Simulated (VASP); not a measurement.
# BaReO3 (Pm-3m) in VASP: further runs, part 2 of 2

VASP 6.6.1.

### Step 4. Single point, PBEsol

This run uses another cell than the first one, of 11.76 Å³/atom, 1.061 times its volume.

INCAR reads:

```
SYSTEM = BaReO3
ALGO     = Normal         ! electronic algorithm
EDIFF    = 1E-6           ! SCF threshold, eV
ENCUT    = 520            ! plane-wave cutoff, eV
GGA      = PS             ! functional
ISIF     = 2              ! what is computed and relaxed
ISMEAR   = -1             ! smearing method
LASPH    = .TRUE.         ! aspherical terms in the spheres
LCHARG   = .FALSE.        ! write CHGCAR
LREAL    = .FALSE.        ! projectors in reciprocal space
LWAVE    = .FALSE.        ! write WAVECAR
NBANDS   = 26             ! bands
NELM     = 60             ! most SCF steps
PREC     = Accurate       ! precision mode
SIGMA    = 0.1            ! smearing width, eV
```

KPOINTS reads:

```
k-points
0
G
  6 6 6
  0 0 0
```

POSCAR reads:

```
BaReO3
1.0
    3.8889386739      0.0000000000      0.0000000000
    0.0000000000      3.8889386739      0.0000000000
    0.0000000000      0.0000000000      3.8889386739
Ba Re O
1 1 3
Direct
    0.0000000000      0.0000000000      0.0000000000
    0.5000000000      0.5000000000      0.5000000000
    0.5000000000      0.5000000000      0.0000000000
    0.5000000000      0.0000000000      0.5000000000
    0.0000000000      0.5000000000      0.5000000000
```

Potentials or basis: VASP PAW PBE potentials, release 64 (Ba_sv, Re, O).

Command:

```
> cat potpaw_PBE.64/Ba_sv/POTCAR potpaw_PBE.64/Re/POTCAR potpaw_PBE.64/O/POTCAR > POTCAR
> mpirun -np 1 vasp_std > vasp.out
```

OUTCAR:

```text
SYSTEM = BaReO3
   EDIFF = 1E-6
   ENCUT = 520
   GGA = PS
   ISIF = 2
   ISMEAR = -1
   LASPH = .TRUE.
   LREAL = .FALSE.
   NELM = 60
   PREC = Accurate

 ion  position               nearest neighbor table
   1  0.000  0.000  0.000-   3 2.75   4 2.75   5 2.75   4 2.75   5 2.75   3 2.75   5 2.75   5 2.75
                             3 2.75   4 2.75   4 2.75   3 2.75   2 3.37   2 3.37   2 3.37   2 3.37
   2  0.500  0.500  0.500-   3 1.94   4 1.94   5 1.94   3 1.94   4 1.94   5 1.94   1 3.37   1 3.37
                             1 3.37   1 3.37   1 3.37   1 3.37   1 3.37   1 3.37
   3  0.500  0.500  0.000-   2 1.94   2 1.94   1 2.75   1 2.75   1 2.75   1 2.75
   4  0.500  0.000  0.500-   2 1.94   2 1.94   1 2.75   1 2.75   1 2.75   1 2.75
   5  0.000  0.500  0.500-   2 1.94   2 1.94   1 2.75   1 2.75   1 2.75   1 2.75

  LATTYP: Found a simple cubic cell.
 ALAT       =     3.8889386739

  Lattice vectors:

 A1 = (   3.8889386739,   0.0000000000,   0.0000000000)
 A2 = (   0.0000000000,   3.8889386739,   0.0000000000)
 A3 = (   0.0000000000,   0.0000000000,   3.8889386739)

Analysis of symmetry for initial positions (statically):
=====================================================================
 Subroutine PRICEL returns:
 Original cell was already a primitive cell.

 Routine SETGRP: Setting up the symmetry group for a
 simple cubic supercell.

 Subroutine GETGRP returns: Found 48 space group operations
 (whereof 48 operations were pure point group operations)
 out of a pool of 48 trial point group operations.

The static configuration has the point symmetry O_h .

Analysis of symmetry for dynamics (positions and initial velocities):
=====================================================================
 Subroutine PRICEL returns:
 Original cell was already a primitive cell.

 Routine SETGRP: Setting up the symmetry group for a
 simple cubic supercell.

[... 123 lines left out ...]
   IMIX   =      4    mixing-type and parameters
     AMIX     =   0.40;   BMIX     =  1.00
     AMIX_MAG =   1.60;   BMIX_MAG =  1.00
  volume/ion in A,a.u.               =      11.76        79.38
  Fermi-wavevector in a.u.,A,eV,Ry     =   1.376997  2.602148 25.798300  1.896122
  Thomas-Fermi vector in A             =   2.502191
   LORBIT       =      0    0 simple, 1 ext, 2 COOP (PROOUT), +10 PAW based schemes
   GGA     = PS    functional components
   LHFCALC =     F    Hartree Fock is set to
   AEXX    =    0.0000 exact exchange contribution
   IVDW    =     0    specifies the selected vdW correction
   LEPSILON=     F    determine dielectric tensor
   LRPA    =     F    only Hartree local field effects (RPA)
 non-spin polarized calculation
  energy-cutoff  :      520.00
  volume of cell :       58.82
 maximum number of plane-waves:      1622
 NGX is ok and might be reduce to    30
   NGX = 15   NGY = 15   NGZ = 15

 number of electron      35.0000015 magnetization

 Free energy of the ion-electron system (eV)
  ---------------------------------------------------
  ext. energy  EPLUGINS =         0.00000000
  ---------------------------------------------------
  free energy    TOTEN  =       -40.90082540 eV

  energy without entropy =      -40.81121929  energy(sigma->0) =      -40.85602235

 E-fermi :   7.3486     XC(G=0): -12.3123

 val. band max:        7.2978630614   @ k =   0.3333   0.3333   0.1667
 cond. band min:       7.4068368301   @ k =   0.3333   0.3333   0.1667
 fundamental gap:      0.1089737686
 Fermi energy:         7.3486117674

 k-point     1 :       0.0000    0.0000    0.0000
  band No.  band energies     occupation
      1     -20.7262      2.00000
      2     -13.9524      2.00000
      3     -13.3681      2.00000
      4     -13.3681      2.00000
      5      -5.9444      2.00000
      6      -5.9444      2.00000
[... 569 lines left out ...]
     25      15.4746      0.00000
     26      15.5432      0.00000

------------------------ aborting loop because EDIFF is reached ----------------------------------------

  FORCE on cell =-STRESS in cart. coord.  units (eV):
  Direction    XX          YY          ZZ          XY          YZ          ZX
  --------------------------------------------------------------------------------------
  -------------------------------------------------------------------------------------
  Total        9.5735917      9.5735917      9.5735917     -0.0000000     -0.0000000     -0.0000000
  in kB      260.7907589    260.7907589    260.7907589     -0.0000000     -0.0000000     -0.0000000
  external PRESSURE =     260.7907589 kB  Pullay stress =       0.0000000 kB

 VOLUME and BASIS-vectors are now :
 -----------------------------------------------------------------------------
  energy-cutoff  :      520.00
  volume of cell :       58.82
      direct lattice vectors                 reciprocal lattice vectors
     3.888938674  0.000000000  0.000000000     0.257139565  0.000000000  0.000000000
     0.000000000  3.888938674  0.000000000     0.000000000  0.257139565  0.000000000
     0.000000000  0.000000000  3.888938674     0.000000000  0.000000000  0.257139565

 POSITION                                       TOTAL-FORCE (eV/Angst)
 -----------------------------------------------------------------------------------
      0.00000      0.00000      0.00000         0.000000      0.000000      0.000000
      1.94447      1.94447      1.94447         0.000000      0.000000      0.000000
      1.94447      1.94447      0.00000         0.000000      0.000000      0.000000
      1.94447      0.00000      1.94447         0.000000      0.000000      0.000000
      0.00000      1.94447      1.94447         0.000000      0.000000      0.000000
 -----------------------------------------------------------------------------------
    total drift:                                0.000000      0.000000     -0.000000

  FREE ENERGIE OF THE ION-ELECTRON SYSTEM (eV)
  ---------------------------------------------------
  free  energy   TOTEN  =       -40.9008254049 eV

  energy  without entropy=      -40.8112192865  energy(sigma->0) =      -40.85602235
```

OSZICAR:

```text
N       E                     dE             d eps       ncg     rms          rms(c)
DAV:   1     0.191398318073E+03    0.19140E+03   -0.18470E+04  1616   0.145E+03
DAV:   2    -0.351510136189E+02   -0.22655E+03   -0.21452E+03  1760   0.421E+02
DAV:   3    -0.465669511633E+02   -0.11416E+02   -0.11246E+02  1784   0.939E+01
DAV:   4    -0.467658171930E+02   -0.19887E+00   -0.19751E+00  1568   0.850E+00
DAV:   5    -0.467791320580E+02   -0.13315E-01   -0.13307E-01  1598   0.152E+00    0.605E+01
DAV:   6    -0.411622592884E+02    0.56169E+01   -0.21363E+01  1656   0.650E+01    0.208E+01
DAV:   7    -0.409718910079E+02    0.19037E+00   -0.16356E+00  1816   0.173E+01    0.148E+01
DAV:   8    -0.409055212976E+02    0.66370E-01   -0.13740E-01  1808   0.695E+00    0.129E+00
DAV:   9    -0.409008589152E+02    0.46624E-02   -0.20428E-02  1728   0.138E+00    0.515E-01
DAV:  10    -0.409008541278E+02    0.47874E-05   -0.18503E-03  1800   0.735E-01    0.908E-02
DAV:  11    -0.409014942486E+02   -0.64012E-03   -0.15630E-03  1584   0.184E-01    0.908E-02
DAV:  12    -0.409008565369E+02    0.63771E-03   -0.23703E+00  1646   0.402E-01    0.366E-02
DAV:  13    -0.411441850524E+02   -0.24333E+00   -0.16967E+00  1710   0.169E-01    0.769E-02
DAV:  14    -0.409763048754E+02    0.16788E+00   -0.99468E+00  1016   0.106E+00    0.187E-01
DAV:  15    -0.409008298868E+02    0.75475E-01   -0.11820E+01   720   0.622E-01    0.118E-02
DAV:  16    -0.409008276068E+02    0.22800E-05   -0.50459E-07   780   0.193E-02    0.111E-02
DAV:  17    -0.409008255045E+02    0.21023E-05   -0.12069E-06   874   0.239E-02    0.551E-03
DAV:  18    -0.409008254049E+02    0.99647E-07   -0.39665E-07   712   0.927E-03
   1 F= -.40900825E+02 E0= -.40856022E+02  d E =-.896061E-01
```

It took 19 s on 1 thread of Intel Xeon 6975P-C (Granite Rapids), shared host; peak memory 0.18 GiB.

What came out:

| Property | Result |
| --- | --- |
| Free energy | -40.9008 eV |
| Pressure | 26.1 GPa |

Caveat: the PAW data sets were made with another functional, which shifts forces and pressure a little; spin-orbit coupling is left out, which moves the levels of the heavy elements; an odd number of electrons without spin polarisation forces a metal; a magnetic or distorted state may lie lower.

### Step 5. The runs side by side

| cell | gap on the mesh (eV) | pressure (GPa) |
| --- | --- | --- |
| a = 3.813 Å, 5 atoms | none | 48.0 |
| a = 3.848 Å, 5 atoms | none | 37.0 |
| a = 3.889 Å, 5 atoms | none | 26.1 |

Alike in all rows: task single point; level PBEsol; potentials or basis VASP PAW PBE potentials, release 64 (Ba_sv, Re, O); no spin polarisation; k mesh 6 × 6 × 6; cutoff (eV) 520; smearing fermi-dirac 0.1 eV.

Caveats: the PAW data sets were made with another functional, which shifts forces and pressure a little; spin-orbit coupling is left out, which moves the levels of the heavy elements; an odd number of electrons without spin polarisation forces a metal; a magnetic or distorted state may lie lower.

Total energies depend on the potentials used, so only differences within one code and one set of settings carry meaning.
